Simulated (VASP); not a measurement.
# SrCd (Pm-3m) in VASP: notebook, part 2 of 2

VASP 6.6.1. Earlier steps stand in the parts before.

## Step 5: Single point, PBEsol

This run uses another cell than the first one, of 34.48 Å³/atom, 1.075 times its volume.

INCAR reads:

```
PREC = Accurate
ENCUT = 520
EDIFF = 1E-6
ISMEAR = 1
SIGMA = 0.1
LREAL = F
LASPH = T
NELM = 60
ALGO = Normal
ISIF = 2
LWAVE = F
LCHARG = F
GGA = PS
NBANDS = 18
```

KPOINTS reads:

```
regular mesh
0
Gamma
  7 7 7
```

POSCAR reads:

```
SrCd
1.0
    4.1006724285      0.0000000000      0.0000000000
    0.0000000000      4.1006724285      0.0000000000
    0.0000000000      0.0000000000      4.1006724285
Sr Cd
1 1
Direct
    0.5000000000      0.5000000000      0.5000000000
    0.0000000000      0.0000000000      0.0000000000
```

Potentials or basis: VASP PAW PBE potentials, release 64 (Sr_sv, Cd).

Command:

```console
$ cat potpaw_PBE.64/Sr_sv/POTCAR potpaw_PBE.64/Cd/POTCAR > POTCAR
$ mpirun -np 1 vasp_std > vasp.out
```

OUTCAR:

```text
PREC = Accurate
   ENCUT = 520
   EDIFF = 1E-6
   ISMEAR = 1
   LREAL = F
   LASPH = T
   NELM = 60
   ISIF = 2
   GGA = PS

 ion  position               nearest neighbor table
   1  0.500  0.500  0.500-   2 3.55   2 3.55   2 3.55   2 3.55   2 3.55   2 3.55   2 3.55   2 3.55

   2  0.000  0.000  0.000-   1 3.55   1 3.55   1 3.55   1 3.55   1 3.55   1 3.55   1 3.55   1 3.55

  LATTYP: Found a simple cubic cell.
 ALAT       =     4.1006724285

  Lattice vectors:

 A1 = (   4.1006724285,   0.0000000000,   0.0000000000)
 A2 = (   0.0000000000,   4.1006724285,   0.0000000000)
 A3 = (   0.0000000000,   0.0000000000,   4.1006724285)

Analysis of symmetry for initial positions (statically):
=====================================================================
 Subroutine PRICEL returns:
 Original cell was already a primitive cell.

 Routine SETGRP: Setting up the symmetry group for a
 simple cubic supercell.

 Subroutine GETGRP returns: Found 48 space group operations
 (whereof 48 operations were pure point group operations)
 out of a pool of 48 trial point group operations.

[... 154 lines left out ...]
  free energy    TOTEN  =        -3.62965204 eV

  energy without entropy =       -3.62855040  energy(sigma->0) =       -3.62928482

 E-fermi :   1.7772     XC(G=0):  -8.9868

 val. band max:        1.7232288572   @ k =   0.4286   0.4286   0.1429
 cond. band min:       1.8226225936   @ k =   0.2857   0.2857   0.1429
 fundamental gap:      0.0993937364
 Fermi energy:         1.7772408703

 k-point     1 :       0.0000    0.0000    0.0000
  band No.  band energies     occupation
      1     -34.0159      2.00000
      2     -15.9724      2.00000
      3     -15.9724      2.00000
      4     -15.9724      2.00000
      5      -6.6871      2.00000
      6      -6.6871      2.00000
[... 397 lines left out ...]
      5      -6.6461      2.00000
      6      -6.6372      2.00000
[... 10 lines left out ...]
     17       8.3572      0.00000
     18       8.3572      0.00000

------------------------ aborting loop because EDIFF is reached ----------------------------------------

  FORCE on cell =-STRESS in cart. coord.  units (eV):
  Direction    XX          YY          ZZ          XY          YZ          ZX
  --------------------------------------------------------------------------------------
  -------------------------------------------------------------------------------------
  Total       -0.8227807     -0.8227807     -0.8227807     -0.0000000      0.0000000     -0.0000000
  in kB      -19.1174274    -19.1174274    -19.1174274     -0.0000000      0.0000000     -0.0000000
  external PRESSURE =     -19.1174274 kB  Pullay stress =       0.0000000 kB

 VOLUME and BASIS-vectors are now :
 -----------------------------------------------------------------------------
  energy-cutoff  :      520.00
  volume of cell :       68.95
      direct lattice vectors                 reciprocal lattice vectors
     4.100672429  0.000000000  0.000000000     0.243862444  0.000000000  0.000000000
     0.000000000  4.100672429  0.000000000     0.000000000  0.243862444  0.000000000
     0.000000000  0.000000000  4.100672429     0.000000000  0.000000000  0.243862444

 POSITION                                       TOTAL-FORCE (eV/Angst)
 -----------------------------------------------------------------------------------
      2.05034      2.05034      2.05034         0.000000      0.000000      0.000000
      0.00000      0.00000      0.00000         0.000000      0.000000      0.000000
 -----------------------------------------------------------------------------------
    total drift:                                0.000000      0.000000     -0.000000

  FREE ENERGIE OF THE ION-ELECTRON SYSTEM (eV)
  ---------------------------------------------------
  free  energy   TOTEN  =        -3.6296520359 eV

  energy  without entropy=       -3.6285503971  energy(sigma->0) =       -3.62928482
```

Run time: 34 s. Hardware: 1 thread of AMD EPYC 7R13, shared host; peak memory 0.15 GiB.

Results:

- Free energy: -3.6297 eV
- Pressure: -1.9 GPa
- Band gap on the k mesh: none (metal or under the smearing width)

Caveat: the PAW data sets were made with another functional, which shifts forces and pressure a little.

## Step 6: Single point, PBEsol

This run uses another cell than the first one, of 35.28 Å³/atom, 1.100 times its volume.

INCAR reads:

```
SYSTEM = SrCd
ALGO     = Normal         ! electronic algorithm
EDIFF    = 1E-6           ! SCF threshold, eV
ENCUT    = 520            ! plane-wave cutoff, eV
GGA      = PS             ! functional
ISIF     = 2              ! what is computed and relaxed
ISMEAR   = 1              ! smearing method
LASPH    = .TRUE.         ! aspherical terms in the spheres
LCHARG   = .FALSE.        ! write CHGCAR
LREAL    = .FALSE.        ! projectors in reciprocal space
LWAVE    = .FALSE.        ! write WAVECAR
NBANDS   = 18             ! bands
NELM     = 60             ! most SCF steps
PREC     = Accurate       ! precision mode
SIGMA    = 0.1            ! smearing width, eV
```

KPOINTS reads:

```
k-points
0
G
  7 7 7
  0 0 0
```

POSCAR reads:

```
SrCd
1.0
    4.1322173022      0.0000000000      0.0000000000
    0.0000000000      4.1322173022      0.0000000000
    0.0000000000      0.0000000000      4.1322173022
Sr Cd
1 1
Direct
    0.5000000000      0.5000000000      0.5000000000
    0.0000000000      0.0000000000      0.0000000000
```

Potentials or basis: VASP PAW PBE potentials, release 64 (Sr_sv, Cd).

Command:

```console
$ cat potpaw_PBE.64/Sr_sv/POTCAR potpaw_PBE.64/Cd/POTCAR > POTCAR
$ mpirun -np 1 vasp_std > vasp.out
```

Wall time 33 s (1 thread of AMD EPYC 7R13, shared host); peak memory 0.16 GiB.

It converged, with:

```yaml
Free_energy: -3.6084 eV
Pressure: -2.3 GPa
Band_gap_on_the_k_mesh: none (metal or under the smearing width)
```

Levels at points of the mesh, in eV from the Fermi level:
```csv
k point,band 7,band 8,band 9,band 10,band 11,band 12,band 13,band 14,band 15,band 16
"(0.00, 0.00, 0.00)",-8.33,-8.33,-8.33,-5.47,1.40,1.40,3.76,3.76,3.76,4.95
```

Caveat: the PAW data sets were made with another functional, which shifts forces and pressure a little.

## Step 7: Overview

```csv
cell,gap on the mesh (eV),pressure (GPa)
"Pm-3m, 32.07 Å³/atom",none,-0.2
"Pm-3m, 32.87 Å³/atom",none,-0.9
"Pm-3m, 33.68 Å³/atom",none,-1.4
"Pm-3m, 34.48 Å³/atom",none,-1.9
"Pm-3m, 35.28 Å³/atom",none,-2.3
```

Alike in all rows: task single point; level PBEsol; potentials or basis VASP PAW PBE potentials, release 64 (Sr_sv, Cd); no spin polarisation; k mesh 7 × 7 × 7; cutoff (eV) 520; smearing methfessel-paxton 0.1 eV.

Every run on the cell as given and a fine mesh finds a metal.

Caveats: the PAW data sets were made with another functional, which shifts forces and pressure a little.

Absolute energies hang on the potentials; compare differences alone.
